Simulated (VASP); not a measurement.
# PIr2 (Fm-3m) in VASP: single point with r2SCAN

Aim: the single point of PIr2 with r2SCAN.

Everything below comes from runs of VASP 6.6.1. Logs are shortened: lines on timing, memory, paths and dates and some standing lists are left out, and cuts for length are marked.

## 1. The cell of the first run

Symmetry: Fm-3m, No. 225, cubic system. The conventional cell has a = 5.535 Å, b = 5.535 Å, c = 5.535 Å, α = 90.00°, β = 90.00°, γ = 90.00°. Within 3.2 Å of Ir (site symmetry -43m) lie 4 P at 2.40 Å and 6 Ir at 2.77 Å. P (site symmetry m-3m) has 8 Ir at 2.40 Å within 3.2 Å.

## 2. Single point, r2SCAN, collinear spin

File POSCAR:

```
PIr2
1.0
    0.0000000000      2.7675000000      2.7675000000
    2.7675000000      0.0000000000      2.7675000000
    2.7675000000      2.7675000000      0.0000000000
Ir P
2 1
Direct
    0.2500000000      0.2500000000      0.2500000000
    0.7500000000      0.7500000000      0.7500000000
    0.0000000000      0.0000000000      0.0000000000
```

File INCAR.step1:

```
  PREC = Accurate
  ENCUT = 520
  ISMEAR = -1
  SIGMA = 0.02
  LREAL = False
  LASPH = True
  NELM = 150
  ISPIN = 2
  MAGMOM = 1 -1 0
  LMAXMIX = 4
  NBANDS = 22
  GGA = PE
  ALGO = Normal
  EDIFF = 1E-4
  LWAVE = True
  LCHARG = False
```

File INCAR.step2:

```
  PREC = Accurate
  ENCUT = 520
  EDIFF = 1E-7
  ISMEAR = -1
  SIGMA = 0.02
  LREAL = False
  LASPH = True
  NELM = 150
  ALGO = Normal
  ISIF = 2
  LWAVE = False
  LCHARG = False
  ISPIN = 2
  MAGMOM = 1 -1 0
  LORBIT = 11
  LMAXMIX = 4
  METAGGA = R2SCAN
  LMIXTAU = True
  NBANDS = 22
  ISTART = 1
```

File KPOINTS:

```
Automatic mesh
0
Gamma
  7 7 7
```

Potentials or basis: VASP PAW PBE potentials, release 64 (Ir, P).

Launch:

```sh
$ cat potpaw_PBE.64/Ir/POTCAR potpaw_PBE.64/P/POTCAR > POTCAR
$ cp INCAR.step1 INCAR
$ mpirun -np 1 vasp_std > vasp.out
$ cp INCAR.step2 INCAR
$ mpirun -np 1 vasp_std > vasp.out
```

OUTCAR:

```text
PREC = Accurate
   ENCUT = 520
   EDIFF = 1E-7
   ISMEAR = -1
   LREAL = False
   LASPH = True
   NELM = 150
   ISIF = 2
   ISPIN = 2
   LORBIT = 11
   METAGGA = R2SCAN
   ISTART = 1

 ion  position               nearest neighbor table
   1  0.250  0.250  0.250-   3 2.40   3 2.40   3 2.40   3 2.40   2 2.77   2 2.77   2 2.77   2 2.77
                             2 2.77   2 2.77
   2  0.750  0.750  0.750-   3 2.40   3 2.40   3 2.40   3 2.40   1 2.77   1 2.77   1 2.77   1 2.77
                             1 2.77   1 2.77
   3  0.000  0.000  0.000-   2 2.40   2 2.40   2 2.40   1 2.40   2 2.40   1 2.40   1 2.40   1 2.40

  LATTYP: Found a face centered cubic cell.
 ALAT       =     5.5350000000

  Lattice vectors:

 A1 = (   0.0000000000,   2.7675000000,   2.7675000000)
 A2 = (   2.7675000000,   0.0000000000,   2.7675000000)
 A3 = (   2.7675000000,   2.7675000000,   0.0000000000)

Analysis of symmetry for initial positions (statically):
=====================================================================
 Subroutine PRICEL returns:
 Original cell was already a primitive cell.

 Routine SETGRP: Setting up the symmetry group for a
 face centered cubic supercell.

 Subroutine GETGRP returns: Found 48 space group operations
 (whereof 48 operations were pure point group operations)
 out of a pool of 48 trial point group operations.

The static configuration has the point symmetry O_h .

Analysis of symmetry for dynamics (positions and initial velocities):
=====================================================================
 Subroutine PRICEL returns:
 Original cell was already a primitive cell.

 Routine SETGRP: Setting up the symmetry group for a
 face centered cubic supercell.

 Subroutine GETGRP returns: Found 48 space group operations
 (whereof 48 operations were pure point group operations)
 out of a pool of 48 trial point group operations.

The dynamic configuration has the point symmetry O_h .

Analysis of structural, dynamic, and magnetic symmetry:
=====================================================================
 Subroutine PRICEL returns:
 Original cell was already a primitive cell.

 Routine SETGRP: Setting up the symmetry group for a
 face centered cubic supercell.

 Subroutine GETGRP returns: Found 48 space group operations
 (whereof 48 operations were pure point group operations)
 out of a pool of 48 trial point group operations.

The overall configuration has the point symmetry O_h .

 Subroutine INISYM returns: Found 48 space group operations
 (whereof 48 operations are pure point group operations),
 and found     1 'primitive' translations

----------------------------------------------------------------------------------------

                                     Primitive cell

  volume of cell :      42.3929

  direct lattice vectors                    reciprocal lattice vectors
     0.000000000  2.767500000  2.767500000    -0.180668473  0.180668473  0.180668473
     2.767500000  0.000000000  2.767500000     0.180668473 -0.180668473  0.180668473
     2.767500000  2.767500000  0.000000000     0.180668473  0.180668473 -0.180668473

  length of vectors
     3.913836034  3.913836034  3.913836034     0.312926975  0.312926975  0.312926975

  position of ions in fractional coordinates (direct lattice)
     0.250000000  0.250000000  0.250000000
     0.750000000  0.750000000  0.750000000
     0.000000000  0.000000000  0.000000000

  ion indices of the primitive-cell ions
   primitive index   ion index
                 1           1
                 2           2
                 3           3

----------------------------------------------------------------------------------------

 KPOINTS: Automatic mesh

Automatic generation of k-mesh.
 Grid dimensions read from file:
 generate k-points for:    7    7    7

 Generating k-lattice:

  Cartesian coordinates                     Fractional coordinates (reciprocal lattice)
    -0.025809782  0.025809782  0.025809782     0.142857143  0.000000000  0.000000000
     0.025809782 -0.025809782  0.025809782     0.000000000  0.142857143  0.000000000
     0.025809782  0.025809782 -0.025809782     0.000000000  0.000000000  0.142857143

  Length of vectors
     0.044703854  0.044703854  0.044703854

  Shift w.r.t. Gamma in fractional coordinates (k-lattice)
     0.000000000  0.000000000  0.000000000

 Subroutine IBZKPT returns following result:
 ===========================================

 Found     20 irreducible k-points:

 Following reciprocal coordinates:
            Coordinates               Weight
  0.000000  0.000000  0.000000      1.000000
  0.142857  0.000000  0.000000      8.000000
  0.285714  0.000000  0.000000      8.000000
  0.428571  0.000000  0.000000      8.000000
  0.142857  0.142857  0.000000      6.000000
  0.285714  0.142857  0.000000     24.000000
[... 12 lines left out ...]
 -0.428571  0.428571  0.142857     24.000000
 -0.285714  0.428571  0.142857     24.000000
   k-points           NKPTS =     20   k-points in BZ     NKDIM =     20   number of bands    NBANDS=     22
   number of dos      NEDOS =    301   number of ions     NIONS =      3
   total plane-waves  NPLWV =  27000
   dimension x,y,z NGX =    30 NGY =   30 NGZ =   30
   dimension x,y,z NGXF=    60 NGYF=   60 NGZF=   60
   ions per type =               2   1
   NGX,Y,Z   is equivalent  to a cutoff of  12.74, 12.74, 12.74 a.u.
   NGXF,Y,Z  is equivalent  to a cutoff of  25.49, 25.49, 25.49 a.u.
 SYSTEM =  unknown system
   PREC   = accura    normal or accurate (medium, high low for compatibility)
   ISTART =      1    job   : 0-new  1-cont  2-samecut
   ICHARG =      0    charge: 1-file 2-atom 10-const
   ISPIN  =      2    spin polarized calculation?
   LNONCOLLINEAR =      F non collinear calculations
   LSORBIT =      F    spin-orbit coupling
   LASPH  =      T    aspherical Exc in radial PAW
   ENCUT  =  520.0 eV  38.22 Ry    6.18 a.u.   7.28  7.28  7.28*2*pi/ulx,y,z
   NELM   =    150;   NELMIN=  2; NELMDL=  0     # of ELM steps
   EDIFF  = 0.1E-06   stopping-criterion for ELM
   LREAL  =      F    real-space projection
   EDIFFG = 0.1E-05   stopping-criterion for IOM
   NSW    =      0    number of steps for IOM
   IBRION =     -1    ionic relax: 0-MD 1-quasi-New 2-CG
   NFREE  =      0    steps in history (QN), initial steepest desc. (CG)
   ISIF   =      2    stress and relaxation
   ISYM   =      2    0-nonsym 1-usesym 2-fastsym
   POTIM  = 0.5000    time-step for ionic-motion
   TEBEG  =    0.0;   TEEND  =   0.0 temperature during run
   PSTRESS=    0.0 pullay stress
   NELECT =      23.0000    total number of electrons
   NUPDOWN=      -1.0000    fix difference up-down
   EMIN   =  10.00;   EMAX   =-10.00  energy-range for DOS
   EFERMI =   0.00;   METHOD = LEGACY
   ISMEAR =    -1;   SIGMA  =   0.02  broadening in eV -4-tet -1-fermi 0-gaus
   EFERMI_NEDOS =   21; number of points for ismear=-14 and -15
   IALGO  =     38    algorithm
   IMIX   =      4    mixing-type and parameters
     AMIX     =   0.40;   BMIX     =  1.00
     AMIX_MAG =   1.60;   BMIX_MAG =  1.00
  volume/ion in A,a.u.               =      14.13        95.36
  Fermi-wavevector in a.u.,A,eV,Ry     =   1.335221  2.523202 24.256672  1.782815
  Thomas-Fermi vector in A             =   2.463942
   LORBIT       =     11    0 simple, 1 ext, 2 COOP (PROOUT), +10 PAW based schemes
   METAGGA = R2SCAN    functional components
   LHFCALC =     F    Hartree Fock is set to
   AEXX    =    0.0000 exact exchange contribution
   IVDW    =     0    specifies the selected vdW correction
   LEPSILON=     F    determine dielectric tensor
   LRPA    =     F    only Hartree local field effects (RPA)
 spin polarized calculation
  energy-cutoff  :      520.00
  volume of cell :       42.39
 maximum number of plane-waves:      1155
 NGX is ok and might be reduce to    30
   NGX = 15   NGY = 15   NGZ = 15

 number of electron      23.0000001 magnetization      -0.0000000

 number of electron      23.0000001 magnetization       0.0000000

 Free energy of the ion-electron system (eV)
  ---------------------------------------------------
  ext. energy  EPLUGINS =         0.00000000
  ---------------------------------------------------
  free energy    TOTEN  =      -115.12788168 eV

  energy without entropy =     -115.12510282  energy(sigma->0) =     -115.12649225

 E-fermi :   9.6226     XC(G=0): -14.0334

 val. band max:        9.5873053418   @ k =   0.2857   0.0000   0.0000
 cond. band min:       9.6326601932   @ k =   0.4286   0.4286   0.0000
 fundamental gap:      0.0453548514
 Fermi energy:         9.6226256810

 spin component 1

 k-point     1 :       0.0000    0.0000    0.0000
  band No.  band energies     occupation
      1      -5.3623      1.00000
      2       1.8004      1.00000
      3       1.8004      1.00000
      4       1.8004      1.00000
      5       3.6467      1.00000
      6       3.6467      1.00000
[... 14 lines left out ...]
     21      23.9905      0.00000
     22      24.4422      0.00000

 k-point     2 :       0.1429    0.0000    0.0000
  band No.  band energies     occupation
      1      -5.1003      1.00000
      2       1.7180      1.00000
      3       1.9791      1.00000
      4       1.9791      1.00000
      5       3.8861      1.00000
      6       3.8861      1.00000
[... 14 lines left out ...]
     21      22.9630      0.00000
     22      25.0145      0.00000
[... 408 lines left out ...]
      6       5.2556      1.00000
[... 14 lines left out ...]
     21      23.4426      0.00000
     22      25.1687      0.00000

 k-point    20 :      -0.2857    0.4286    0.1429
  band No.  band energies     occupation
      1      -3.3137      1.00000
      2       1.6455      1.00000
      3       2.2170      1.00000
      4       3.8534      1.00000
      5       5.0769      1.00000
      6       5.3106      1.00000
[... 14 lines left out ...]
     21      23.7560      0.00000
     22      24.7446      0.00000
 Fermi energy:         9.6226256810

 spin component 2

 k-point     1 :       0.0000    0.0000    0.0000
  band No.  band energies     occupation
      1      -5.3623      1.00000
      2       1.8004      1.00000
      3       1.8004      1.00000
      4       1.8004      1.00000
      5       3.6467      1.00000
      6       3.6467      1.00000
[... 14 lines left out ...]
     21      23.9905      0.00000
     22      24.4422      0.00000

 k-point     2 :       0.1429    0.0000    0.0000
  band No.  band energies     occupation
      1      -5.1003      1.00000
      2       1.7180      1.00000
      3       1.9791      1.00000
      4       1.9791      1.00000
      5       3.8861      1.00000
      6       3.8861      1.00000
[... 14 lines left out ...]
     21      22.9630      0.00000
     22      25.0145      0.00000
[... 423 lines left out ...]
     21      23.4426      0.00000
     22      25.1830      0.00000

 k-point    20 :      -0.2857    0.4286    0.1429
  band No.  band energies     occupation
      1      -3.3137      1.00000
      2       1.6455      1.00000
      3       2.2170      1.00000
      4       3.8534      1.00000
      5       5.0769      1.00000
      6       5.3106      1.00000
[... 14 lines left out ...]
     21      23.7560      0.00000
     22      24.7446      0.00000

------------------------ aborting loop because EDIFF is reached ----------------------------------------

  FORCE on cell =-STRESS in cart. coord.  units (eV):
  Direction    XX          YY          ZZ          XY          YZ          ZX
  --------------------------------------------------------------------------------------
  -------------------------------------------------------------------------------------
  Total        0.9489610      0.9489610      0.9489610     -0.0000000     -0.0000000      0.0000000
  in kB       35.8646074     35.8646074     35.8646074     -0.0000000     -0.0000000      0.0000000
  external PRESSURE =      35.8646074 kB  Pullay stress =       0.0000000 kB

 VOLUME and BASIS-vectors are now :
 -----------------------------------------------------------------------------
  energy-cutoff  :      520.00
  volume of cell :       42.39
      direct lattice vectors                 reciprocal lattice vectors
     0.000000000  2.767500000  2.767500000    -0.180668473  0.180668473  0.180668473
     2.767500000  0.000000000  2.767500000     0.180668473 -0.180668473  0.180668473
     2.767500000  2.767500000  0.000000000     0.180668473  0.180668473 -0.180668473

 POSITION                                       TOTAL-FORCE (eV/Angst)
 -----------------------------------------------------------------------------------
      1.38375      1.38375      1.38375         0.000000      0.000000      0.000000
      4.15125      4.15125      4.15125        -0.000000     -0.000000     -0.000000
      0.00000      0.00000      0.00000         0.000000     -0.000000     -0.000000
 -----------------------------------------------------------------------------------
    total drift:                               -0.000000      0.000000      0.000000

  FREE ENERGIE OF THE ION-ELECTRON SYSTEM (eV)
  ---------------------------------------------------
  free  energy   TOTEN  =      -115.1278816793 eV

  energy  without entropy=     -115.1251028229  energy(sigma->0) =     -115.12649225

 total charge

# of ion       s       p       d       tot
------------------------------------------
    1        0.637   0.716   7.269   8.622
    2        0.637   0.716   7.269   8.622
    3        0.942   1.403   0.000   2.345
--------------------------------------------------
tot          2.215   2.836  14.537  19.588

 magnetization (x)

# of ion       s       p       d       tot
------------------------------------------
    1       -0.000  -0.000  -0.000  -0.000
    2        0.000   0.000   0.000   0.000
    3        0.000   0.000   0.000   0.000
--------------------------------------------------
tot          0.000   0.000   0.000   0.000
```

It took 3.5 min on 1 thread of Intel Xeon 8259CL, shared host; peak memory 0.22 GiB.

What came out:

```yaml
Free_energy: -115.1279 eV
Pressure: 3.6 GPa
Net_moment: 0.00 μB per cell
Valence_electrons_inside_the_program's_atomic_spheres: Ir 8.62; P 2.35
```

Levels at points of the mesh, in eV from the Fermi level:
Spin up:
```csv
k point,band 10,band 11,band 12,band 13,band 14,band 15
"(0.00, 0.00, 0.00)",1.05,1.93,1.93,4.87,4.87,4.87
```
Spin down:
| k point | band 10 | band 11 | band 12 | band 13 | band 14 | band 15 |
| --- | --- | --- | --- | --- | --- | --- |
| (0.00, 0.00, 0.00) | 1.05 | 1.93 | 1.93 | 4.87 | 4.87 | 4.87 |

Caveat: the cell stands under pressure; the PAW data sets were made with another functional, which shifts forces and pressure a little; spin-orbit coupling is left out, which moves the levels of the heavy elements.
